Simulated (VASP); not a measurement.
# Ga2SeS (P-3m1) in VASP: dielectric tensor with PBEsol

Aim: the dielectric tensor of Ga2SeS with PBEsol.

All numbers are computed with VASP 6.6.1; they aren't measurements. Logs are shortened: lines on timing, memory, paths and dates and some standing lists are left out, and cuts for length are marked.

## Step 1: The cell of the first run

Symmetry: P-3m1, No. 164, trigonal system. The conventional cell has a = 3.727 Å, b = 3.727 Å, c = 16.273 Å, α = 90.00°, β = 90.00°, γ = 120.00°. Ga (site symmetry 3m) has 3 Se at 2.47 Å and 1 Ga at 2.47 Å within 3.3 Å. Ga (site symmetry 3m) has 3 S at 2.39 Å and 1 Ga at 2.47 Å within 3.2 Å. Within 3.3 Å of Se (site symmetry 3m) lie 3 Ga at 2.47 Å. S (site symmetry 3m) has 3 Ga at 2.39 Å within 3.2 Å.

## Step 2: Dielectric tensor, PBEsol

INCAR reads:

```
PREC = Accurate
ENCUT = 520
EDIFF = 1E-8
ISMEAR = 0
SIGMA = 0.01
LREAL = False
LASPH = True
NELM = 80
ALGO = Normal
ISIF = 2
LWAVE = False
LCHARG = False
GGA = PS
LEPSILON = True
```

KPOINTS reads:

```
Automatic mesh
0
Gamma
  6 6 1
```

POSCAR reads:

```
Ga2SeS
1.0
    3.7271950000      0.0000000000      0.0000000000
   -1.8635975000      3.2278455549      0.0000000000
    0.0000000000      0.0000000000     16.2734940000
Ga Se S
4 2 2
Direct
    0.3333330000      0.6666670000      0.3227370000
    0.6666670000      0.3333330000      0.6772630000
    0.6666670000      0.3333330000      0.8292260000
    0.3333330000      0.6666670000      0.1707740000
    0.6666670000      0.3333330000      0.3969800000
    0.3333330000      0.6666670000      0.6030200000
    0.3333330000      0.6666670000      0.8926420000
    0.6666670000      0.3333330000      0.1073580000
```

Potentials or basis: VASP PAW PBE potentials, release 64 (Ga_d, Se, S).

On the command line:

```console
> cat potpaw_PBE.64/Ga_d/POTCAR potpaw_PBE.64/Se/POTCAR potpaw_PBE.64/S/POTCAR > POTCAR
> mpirun -np 1 vasp_std > vasp.out
```

OUTCAR:

```text
PREC = Accurate
   ENCUT = 520
   EDIFF = 1E-8
   ISMEAR = 0
   LREAL = False
   LASPH = True
   NELM = 80
   ISIF = 2
   GGA = PS
   LEPSILON = True

 ion  position               nearest neighbor table
   1  0.333  0.667  0.323-   5 2.47   5 2.47   5 2.47   4 2.47
   2  0.667  0.333  0.677-   6 2.47   6 2.47   6 2.47   3 2.47
   3  0.667  0.333  0.829-   7 2.39   7 2.39   7 2.39   2 2.47
   4  0.333  0.667  0.171-   8 2.39   8 2.39   8 2.39   1 2.47
   5  0.667  0.333  0.397-   1 2.47   1 2.47   1 2.47
   6  0.333  0.667  0.603-   2 2.47   2 2.47   2 2.47
   7  0.333  0.667  0.893-   3 2.39   3 2.39   3 2.39
   8  0.667  0.333  0.107-   4 2.39   4 2.39   4 2.39

  LATTYP: Found a hexagonal cell.
 ALAT       =     3.7271950000
 C/A-ratio  =     4.3661504161

  Lattice vectors:

 A1 = (   3.7271950000,   0.0000000000,   0.0000000000)
 A2 = (  -1.8635975000,   3.2278455549,   0.0000000000)
 A3 = (   0.0000000000,   0.0000000000,  16.2734940000)

Analysis of symmetry for initial positions (statically):
=====================================================================
 Subroutine PRICEL returns:
 Original cell was already a primitive cell.

 Routine SETGRP: Setting up the symmetry group for a
 hexagonal supercell.

 Subroutine GETGRP returns: Found 12 space group operations
 (whereof 12 operations were pure point group operations)
 out of a pool of 24 trial point group operations.

The static configuration has the point symmetry D_3d.

Analysis of symmetry for dynamics (positions and initial velocities):
=====================================================================
 Subroutine PRICEL returns:
 Original cell was already a primitive cell.

 Routine SETGRP: Setting up the symmetry group for a
 hexagonal supercell.

 Subroutine GETGRP returns: Found 12 space group operations
 (whereof 12 operations were pure point group operations)
 out of a pool of 24 trial point group operations.

The dynamic configuration has the point symmetry D_3d.

 Subroutine INISYM returns: Found 12 space group operations
 (whereof 12 operations are pure point group operations),
 and found     1 'primitive' translations

----------------------------------------------------------------------------------------

                                     Primitive cell

  volume of cell :     195.7833

  direct lattice vectors                    reciprocal lattice vectors
     3.727195000  0.000000000  0.000000000     0.268298278  0.154902083  0.000000000
    -1.863597500  3.227845555  0.000000000     0.000000000  0.309804166  0.000000000
     0.000000000  0.000000000 16.273494000     0.000000000  0.000000000  0.061449619

  length of vectors
     3.727195000  3.727195000 16.273494000     0.309804166  0.309804166  0.061449619

  position of ions in fractional coordinates (direct lattice)
     0.333333000  0.666667000  0.322737000
     0.666667000  0.333333000  0.677263000
     0.666667000  0.333333000  0.829226000
     0.333333000  0.666667000  0.170774000
     0.666667000  0.333333000  0.396980000
     0.333333000  0.666667000  0.603020000
     0.333333000  0.666667000  0.892642000
     0.666667000  0.333333000  0.107358000

  ion indices of the primitive-cell ions
   primitive index   ion index
                 1           1
                 2           2
                 3           3
                 4           4
                 5           5
                 6           6
                 7           7
                 8           8

----------------------------------------------------------------------------------------

 KPOINTS: Automatic mesh

Automatic generation of k-mesh.
[... 93 lines left out ...]
 val. band max:        2.8952469506   @ k =   0.0000   0.0000   0.0000
 cond. band min:       3.9618220059   @ k =   0.0000   0.0000   0.0000
 fundamental gap:      1.0665750554
 Fermi energy:         2.9764321480

 k-point     1 :       0.0000    0.0000    0.0000
  band No.  band energies     occupation
      1     -12.0008      2.00000
      2     -12.0001      2.00000
      3     -11.9171      2.00000
      4     -11.9171      2.00000
      5     -11.9170      2.00000
      6     -11.9170      2.00000
[... 325 lines left out ...]
     44       7.0431      0.00000
     45       7.3959      0.00000

  FORCE on cell =-STRESS in cart. coord.  units (eV):
  Direction    XX          YY          ZZ          XY          YZ          ZX
  --------------------------------------------------------------------------------------
  -------------------------------------------------------------------------------------
  Total       -3.1722546     -3.1722546     -2.0819635      0.0000000      0.0000000      0.0000000
  in kB      -25.9598963    -25.9598963    -17.0375848      0.0000000      0.0000000      0.0000000
  external PRESSURE =     -22.9857924 kB  Pullay stress =       0.0000000 kB

 VOLUME and BASIS-vectors are now :
 -----------------------------------------------------------------------------
  energy-cutoff  :      520.00
  volume of cell :      195.78
      direct lattice vectors                 reciprocal lattice vectors
     3.727195000  0.000000000  0.000000000     0.268298278  0.154902083  0.000000000
    -1.863597500  3.227845555  0.000000000     0.000000000  0.309804166  0.000000000
     0.000000000  0.000000000 16.273494000     0.000000000  0.000000000  0.061449619

 POSITION                                       TOTAL-FORCE (eV/Angst)
 -----------------------------------------------------------------------------------
     -0.00000      2.15190      5.25206         0.000000     -0.000000     -0.034214
      1.86360      1.07595     11.02144        -0.000000      0.000000      0.034214
      1.86360      1.07595     13.49440        -0.000000      0.000000     -0.078066
     -0.00000      2.15190      2.77909        -0.000000      0.000000      0.078066
      1.86360      1.07595      6.46025         0.000000     -0.000000     -0.227132
     -0.00000      2.15190      9.81324        -0.000000      0.000000      0.227132
     -0.00000      2.15190     14.52640         0.000000     -0.000000     -0.168399
      1.86360      1.07595      1.74709        -0.000000      0.000000      0.168399
 -----------------------------------------------------------------------------------
    total drift:                                0.000000      0.000000      0.000000

  FREE ENERGIE OF THE ION-ELECTRON SYSTEM (eV)
  ---------------------------------------------------
  free  energy   TOTEN  =       -34.5336793082 eV

  energy  without entropy=      -34.5336793082  energy(sigma->0) =      -34.53367931

 HEAD OF MICROSCOPIC STATIC DIELECTRIC TENSOR (INDEPENDENT PARTICLE, excluding Hartree and local field effects)
 ------------------------------------------------------
           8.964447    -0.000000     0.000000
           0.000000     8.964447     0.000000
          -0.000000     0.000000    10.039976
 ------------------------------------------------------

 Free energy of the ion-electron system (eV)
  ---------------------------------------------------
  ---------------------------------------------------
  free energy    TOTEN  =        -4.30418857 eV

  energy without entropy =       -4.30418857

------------------------ aborting loop because EDIFF is reached ----------------------------------------

--------------------------------------- Ionic step        2  -------------------------------------------

------------------------ aborting loop because EDIFF is reached ----------------------------------------

--------------------------------------- Ionic step        3  -------------------------------------------

 Free energy of the ion-electron system (eV)
  ---------------------------------------------------
  ---------------------------------------------------
  free energy    TOTEN  =        -3.49488694 eV

  energy without entropy =       -3.49488694

------------------------ aborting loop because EDIFF is reached ----------------------------------------

 PIEZOELECTRIC TENSOR FIELD DIRECTION 3  (e Angst)
 -----------------------------------------------------------------------------
     0.00082 -0.00000  0.00000           (  0.00000 -0.00000  0.00000)
     0.00000  0.00082  0.00000           (  0.00000  0.00000  0.00000)
     0.00000  0.00000 -0.00504           (  0.00000  0.00000 -0.00000)

 PIEZOELECTRIC TENSOR FIELD DIRECTION 3  (C/m^2)
 -----------------------------------------------------------------------------
     0.00007 -0.00000  0.00000
     0.00000  0.00007  0.00000
     0.00000  0.00000 -0.00041

 MACROSCOPIC STATIC DIELECTRIC TENSOR (including local field effects in DFT)
 ------------------------------------------------------
           8.342963     0.000000     0.000000
          -0.000000     8.342963     0.000000
           0.000000     0.000000     7.011532
 ------------------------------------------------------

 PIEZOELECTRIC TENSOR (including local field effects)  for field in x, y, z        (e  Angst)
          XX          YY          ZZ          XY          YZ          ZX
  --------------------------------------------------------------------------------
  x     0.00000     0.00000     0.00000     0.00000     0.00000     0.00000
  y     0.00000     0.00000     0.00000     0.00000     0.00000     0.00000
  z     0.00000     0.00000     0.00000     0.00000     0.00000     0.00000

 PIEZOELECTRIC TENSOR (including local field effects)  for field in x, y, z        (C/m^2)
          XX          YY          ZZ          XY          YZ          ZX
  --------------------------------------------------------------------------------
  x     0.00000     0.00000     0.00000     0.00000     0.00000     0.00000
  y     0.00000     0.00000     0.00000     0.00000     0.00000     0.00000
  z     0.00000     0.00000     0.00000     0.00000     0.00000     0.00000

 BORN EFFECTIVE CHARGES (including local field effects) (in |e|, cummulative output)
 ---------------------------------------------------------------------------------
 ion    1
    1     2.30986     0.00000     0.00000
    2     0.00000     2.30986     0.00000
    3    -0.00000     0.00000     0.61504
 ion    2
    1     2.30986     0.00000     0.00000
    2     0.00000     2.30986     0.00000
    3    -0.00000     0.00000     0.61504
 ion    3
    1     2.46092     0.00000    -0.00000
    2     0.00000     2.46092    -0.00000
    3    -0.00000     0.00000     0.97701
 ion    4
    1     2.46092     0.00000     0.00000
    2     0.00000     2.46092    -0.00000
    3    -0.00000     0.00000     0.97701
 ion    5
    1    -2.35737     0.00000     0.00000
    2     0.00000    -2.35737     0.00000
    3    -0.00000    -0.00000    -0.74482
 ion    6
    1    -2.35737     0.00000     0.00000
    2     0.00000    -2.35737     0.00000
    3     0.00000    -0.00000    -0.74482
 ion    7
    1    -2.41341     0.00000     0.00000
    2     0.00000    -2.41341     0.00000
    3     0.00000     0.00000    -0.84723
 ion    8
    1    -2.41341     0.00000     0.00000
    2     0.00000    -2.41341     0.00000
    3     0.00000     0.00000    -0.84723
```

Wall time 12 min (1 thread of AMD EPYC 9R45 (Zen 5), shared host); peak memory 0.51 GiB.

What came out:

| Property | Result |
| --- | --- |
| Band gap on the k mesh | 1.07 eV |
| Electronic dielectric tensor (diagonal) | 8.34, 8.34, 7.01 |
| Born charges (mean of the diagonal) | Ga +1.74, +1.97 (each value once); Se -1.82; S -1.89 e |

Electronic dielectric tensor:
```
8.34 0.00 0.00
0.00 8.34 0.00
0.00 0.00 7.01
```

Born effective charge tensors (e):
atom 1, Ga
```
2.31 0.00 0.00
0.00 2.31 0.00
0.00 0.00 0.62
```
atom 2, Ga
```
2.31 0.00 0.00
0.00 2.31 0.00
0.00 0.00 0.62
```
atom 3, Ga
```
2.46 0.00 0.00
0.00 2.46 0.00
0.00 0.00 0.98
```
atom 4, Ga
```
2.46 0.00 0.00
0.00 2.46 0.00
0.00 0.00 0.98
```
atom 5, Se
```
-2.36  0.00  0.00
 0.00 -2.36  0.00
 0.00  0.00 -0.74
```
atom 6, Se
```
-2.36  0.00  0.00
 0.00 -2.36  0.00
 0.00  0.00 -0.74
```
atom 7, S
```
-2.41  0.00  0.00
 0.00 -2.41  0.00
 0.00  0.00 -0.85
```
atom 8, S
```
-2.41  0.00  0.00
 0.00 -2.41  0.00
 0.00  0.00 -0.85
```

Caveat: the PAW data sets were made with another functional, which shifts forces and pressure a little; an odd mesh through Γ misses points on the zone boundary, where band edges can lie; this functional lacks dispersion, which binds the layers, so the pressure and a relaxed spacing across them are unreliable.
